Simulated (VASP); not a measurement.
# ScGa3 (Pm-3m) in VASP: further runs, part 2 of 2

VASP 6.6.1. The steps go on from the part before.

## Step 3: Single point, r2SCAN

This run uses another cell than the first one, of 16.29 Å³/atom.

The input, POSCAR:

```
ScGa3
1.0
    4.0242315400      0.0000000000      0.0000000000
    0.0000000000      4.0242315400      0.0000000000
    0.0000000000      0.0000000000      4.0242315400
Sc Ga
1 3
Direct
    0.0000000000      0.0000000000      0.0000000000
    0.0000000000      0.5000000000      0.5000000000
    0.5000000000      0.0000000000      0.5000000000
    0.5000000000      0.5000000000      0.0000000000
```

The input, INCAR.step1:

```
SYSTEM = ScGa3
PREC = Accurate ; ENCUT = 520
ISMEAR = -1 ; SIGMA = 0.1
LREAL = .FALSE. ; LASPH = .TRUE.
NELM = 80 ; NBANDS = 33
GGA = PE ; ALGO = Normal
EDIFF = 1E-4 ; LWAVE = .TRUE.
LCHARG = .FALSE.
```

The input, INCAR.step2:

```
SYSTEM = ScGa3
PREC = Accurate ; ENCUT = 520
EDIFF = 1E-6 ; ISMEAR = -1
SIGMA = 0.1 ; LREAL = .FALSE.
LASPH = .TRUE. ; NELM = 80
ALGO = Normal ; ISIF = 2
LWAVE = .FALSE. ; LCHARG = .FALSE.
METAGGA = R2SCAN ; LMIXTAU = .TRUE.
NBANDS = 33 ; ISTART = 1
```

The input, KPOINTS:

```
regular mesh
0
G
  8 8 8
  0 0 0
```

Potentials or basis: VASP PAW PBE potentials, release 64 (Sc_sv, Ga_d).

Started as:

```console
$ cat potpaw_PBE.64/Sc_sv/POTCAR potpaw_PBE.64/Ga_d/POTCAR > POTCAR
$ cp INCAR.step1 INCAR
$ mpirun -np 1 vasp_std > vasp.out
$ cp INCAR.step2 INCAR
$ mpirun -np 1 vasp_std > vasp.out
```

OUTCAR:

```text
SYSTEM = ScGa3
   PREC = Accurate
   ENCUT = 520
   EDIFF = 1E-6
   ISMEAR = -1
   LREAL = .FALSE.
   LASPH = .TRUE.
   NELM = 80
   ISIF = 2
   METAGGA = R2SCAN
   ISTART = 1

 ion  position               nearest neighbor table
   1  0.000  0.000  0.000-   2 2.85   3 2.85   4 2.85   2 2.85   3 2.85   2 2.85   4 2.85   2 2.85
                             3 2.85   4 2.85   3 2.85   4 2.85
   2  0.000  0.500  0.500-   1 2.85   3 2.85   4 2.85   1 2.85   4 2.85   1 2.85   3 2.85   1 2.85
                             3 2.85   4 2.85   4 2.85   3 2.85
   3  0.500  0.000  0.500-   1 2.85   2 2.85   4 2.85   1 2.85   4 2.85   2 2.85   4 2.85   4 2.85
                             1 2.85   2 2.85   1 2.85   2 2.85
   4  0.500  0.500  0.000-   1 2.85   2 2.85   3 2.85   2 2.85   3 2.85   1 2.85   3 2.85   3 2.85
                             1 2.85   2 2.85   2 2.85   1 2.85

  LATTYP: Found a simple cubic cell.
 ALAT       =     4.0242315400

  Lattice vectors:

 A1 = (   4.0242315400,   0.0000000000,   0.0000000000)
 A2 = (   0.0000000000,   4.0242315400,   0.0000000000)
 A3 = (   0.0000000000,   0.0000000000,   4.0242315400)

Analysis of symmetry for initial positions (statically):
=====================================================================
 Subroutine PRICEL returns:
 Original cell was already a primitive cell.

 Routine SETGRP: Setting up the symmetry group for a
 simple cubic supercell.

 Subroutine GETGRP returns: Found 48 space group operations
 (whereof 48 operations were pure point group operations)
 out of a pool of 48 trial point group operations.

The static configuration has the point symmetry O_h .

Analysis of symmetry for dynamics (positions and initial velocities):
=====================================================================
 Subroutine PRICEL returns:
 Original cell was already a primitive cell.

 Routine SETGRP: Setting up the symmetry group for a
 simple cubic supercell.

 Subroutine GETGRP returns: Found 48 space group operations
 (whereof 48 operations were pure point group operations)
 out of a pool of 48 trial point group operations.

The dynamic configuration has the point symmetry O_h .

 Subroutine INISYM returns: Found 48 space group operations
 (whereof 48 operations are pure point group operations),
 and found     1 'primitive' translations

----------------------------------------------------------------------------------------

                                     Primitive cell

  volume of cell :      65.1702

  direct lattice vectors                    reciprocal lattice vectors
     4.024231540  0.000000000  0.000000000     0.248494648  0.000000000  0.000000000
     0.000000000  4.024231540  0.000000000     0.000000000  0.248494648  0.000000000
     0.000000000  0.000000000  4.024231540     0.000000000  0.000000000  0.248494648

  length of vectors
     4.024231540  4.024231540  4.024231540     0.248494648  0.248494648  0.248494648

  position of ions in fractional coordinates (direct lattice)
     0.000000000  0.000000000  0.000000000
     0.000000000  0.500000000  0.500000000
     0.500000000  0.000000000  0.500000000
     0.500000000  0.500000000  0.000000000

  ion indices of the primitive-cell ions
   primitive index   ion index
                 1           1
                 2           2
                 3           3
                 4           4

----------------------------------------------------------------------------------------

 KPOINTS: regular mesh

Automatic generation of k-mesh.
 Grid dimensions read from file:
 generate k-points for:    8    8    8

 Generating k-lattice:

  Cartesian coordinates                     Fractional coordinates (reciprocal lattice)
     0.031061831  0.000000000  0.000000000     0.125000000  0.000000000  0.000000000
     0.000000000  0.031061831  0.000000000     0.000000000  0.125000000  0.000000000
     0.000000000  0.000000000  0.031061831     0.000000000  0.000000000  0.125000000

  Length of vectors
     0.031061831  0.031061831  0.031061831

  Shift w.r.t. Gamma in fractional coordinates (k-lattice)
     0.000000000  0.000000000  0.000000000

 Subroutine IBZKPT returns following result:
 ===========================================

 Found     35 irreducible k-points:

 Following reciprocal coordinates:
            Coordinates               Weight
  0.000000  0.000000  0.000000      1.000000
  0.125000  0.000000  0.000000      6.000000
  0.250000  0.000000  0.000000      6.000000
  0.375000  0.000000  0.000000      6.000000
  0.500000  0.000000  0.000000      3.000000
  0.125000  0.125000  0.000000     12.000000
[... 16 lines left out ...]
  0.375000  0.375000  0.125000     24.000000
  0.500000  0.375000  0.125000     24.000000
 [... further k-points ...]
   k-points           NKPTS =     35   k-points in BZ     NKDIM =     35   number of bands    NBANDS=     33
   number of dos      NEDOS =    301   number of ions     NIONS =      4
   total plane-waves  NPLWV =  27000
   dimension x,y,z NGX =    30 NGY =   30 NGZ =   30
   dimension x,y,z NGXF=    60 NGYF=   60 NGZF=   60
   ions per type =               1   3
   NGX,Y,Z   is equivalent  to a cutoff of  12.39, 12.39, 12.39 a.u.
   NGXF,Y,Z  is equivalent  to a cutoff of  24.79, 24.79, 24.79 a.u.
 SYSTEM =  ScGa3
   PREC   = accura    normal or accurate (medium, high low for compatibility)
   ISTART =      1    job   : 0-new  1-cont  2-samecut
   ICHARG =      0    charge: 1-file 2-atom 10-const
   ISPIN  =      1    spin polarized calculation?
   LNONCOLLINEAR =      F non collinear calculations
   LSORBIT =      F    spin-orbit coupling
   LASPH  =      T    aspherical Exc in radial PAW
   ENCUT  =  520.0 eV  38.22 Ry    6.18 a.u.   7.48  7.48  7.48*2*pi/ulx,y,z
   NELM   =     80;   NELMIN=  2; NELMDL=  0     # of ELM steps
   EDIFF  = 0.1E-05   stopping-criterion for ELM
   LREAL  =      F    real-space projection
[... 7 lines left out ...]
   TEBEG  =    0.0;   TEEND  =   0.0 temperature during run
   PSTRESS=    0.0 pullay stress
   NELECT =      50.0000    total number of electrons
   NUPDOWN=      -1.0000    fix difference up-down
   EMIN   =  10.00;   EMAX   =-10.00  energy-range for DOS
   EFERMI =   0.00;   METHOD = LEGACY
   ISMEAR =    -1;   SIGMA  =   0.10  broadening in eV -4-tet -1-fermi 0-gaus
   EFERMI_NEDOS =   21; number of points for ismear=-14 and -15
   IALGO  =     38    algorithm
   IMIX   =      4    mixing-type and parameters
     AMIX     =   0.40;   BMIX     =  1.00
     AMIX_MAG =   1.60;   BMIX_MAG =  1.00
  volume/ion in A,a.u.               =      16.29       109.95
  Fermi-wavevector in a.u.,A,eV,Ry     =   1.498702  2.832136 30.560139  2.246107
  Thomas-Fermi vector in A             =   2.610427
   LORBIT       =      0    0 simple, 1 ext, 2 COOP (PROOUT), +10 PAW based schemes
   METAGGA = R2SCAN    functional components
   LHFCALC =     F    Hartree Fock is set to
   AEXX    =    0.0000 exact exchange contribution
   IVDW    =     0    specifies the selected vdW correction
   LEPSILON=     F    determine dielectric tensor
   LRPA    =     F    only Hartree local field effects (RPA)
 non-spin polarized calculation
  energy-cutoff  :      520.00
  volume of cell :       65.17
 maximum number of plane-waves:      1775
 NGX is ok and might be reduce to    30
   NGX = 15   NGY = 15   NGZ = 15

 number of electron      50.0000025 magnetization

 Free energy of the ion-electron system (eV)
  ---------------------------------------------------
  ext. energy  EPLUGINS =         0.00000000
  ---------------------------------------------------
  free energy    TOTEN  =       -47.76379162 eV

  energy without entropy =      -47.71858091  energy(sigma->0) =      -47.74118627

 E-fermi :   6.9972     XC(G=0): -12.9161

 val. band max:        6.9875802708   @ k =   0.3750   0.0000   0.0000
 cond. band min:       7.0537444810   @ k =   0.3750   0.2500   0.0000
 fundamental gap:      0.0661642101
 Fermi energy:         6.9971622601

 k-point     1 :       0.0000    0.0000    0.0000
  band No.  band energies     occupation
      1     -44.3812      2.00000
      2     -22.1130      2.00000
      3     -22.1130      2.00000
      4     -22.1130      2.00000
      5      -8.8857      2.00000
      6      -8.8658      2.00000
[... 853 lines left out ...]
     32      12.6333      0.00000
     33      13.0481      0.00000

 [... further k-points ...]

------------------------ aborting loop because EDIFF is reached ----------------------------------------

  FORCE on cell =-STRESS in cart. coord.  units (eV):
  Direction    XX          YY          ZZ          XY          YZ          ZX
  --------------------------------------------------------------------------------------
  -------------------------------------------------------------------------------------
  Total        1.5019977      1.5019977      1.5019977     -0.0000000     -0.0000000     -0.0000000
  in kB       36.9258906     36.9258906     36.9258906     -0.0000000     -0.0000000     -0.0000000
  external PRESSURE =      36.9258906 kB  Pullay stress =       0.0000000 kB

 VOLUME and BASIS-vectors are now :
 -----------------------------------------------------------------------------
  energy-cutoff  :      520.00
  volume of cell :       65.17
      direct lattice vectors                 reciprocal lattice vectors
     4.024231540  0.000000000  0.000000000     0.248494648  0.000000000  0.000000000
     0.000000000  4.024231540  0.000000000     0.000000000  0.248494648  0.000000000
     0.000000000  0.000000000  4.024231540     0.000000000  0.000000000  0.248494648

 POSITION                                       TOTAL-FORCE (eV/Angst)
 -----------------------------------------------------------------------------------
      0.00000      0.00000      0.00000         0.000000      0.000000      0.000000
      0.00000      2.01212      2.01212         0.000000      0.000000      0.000000
      2.01212      0.00000      2.01212         0.000000      0.000000      0.000000
      2.01212      2.01212      0.00000         0.000000      0.000000      0.000000
 -----------------------------------------------------------------------------------
    total drift:                                0.000000      0.000000     -0.000000

  FREE ENERGIE OF THE ION-ELECTRON SYSTEM (eV)
  ---------------------------------------------------
  free  energy   TOTEN  =       -47.7637916208 eV

  energy  without entropy=      -47.7185809094  energy(sigma->0) =      -47.74118627
```

Wall time 1.7 min (1 thread of Intel Xeon 6975P-C (Granite Rapids), shared host); peak memory 0.21 GiB.

Results:

- Free energy: -47.7638 eV
- Pressure: 3.7 GPa
- Band gap on the k mesh: zero (bands 25 and 26 overlap by 3.89 eV)

Levels at points of the mesh, in eV from the Fermi level:
| k point | band 23 | band 24 | band 25 | band 26 | band 27 | band 28 |
| --- | --- | --- | --- | --- | --- | --- |
| (0.00, 0.00, 0.00) | -2.39 | -2.39 | -2.39 | 1.88 | 1.88 | 1.88 |
| (0.50, 0.00, 0.00) | -2.02 | -1.44 | -1.02 | 1.41 | 1.41 | 2.01 |
| (0.50, 0.50, 0.00) | -4.95 | -0.61 | -0.61 | 1.55 | 1.96 | 2.58 |
| (0.50, 0.50, 0.50) | -5.12 | -3.60 | -3.60 | -3.60 | 2.78 | 2.86 |

Caveat: the cell stands under pressure; the PAW data sets were made with another functional, which shifts forces and pressure a little.

The gap in the log of VASP goes by the Fermi energy; the results here count the filled bands.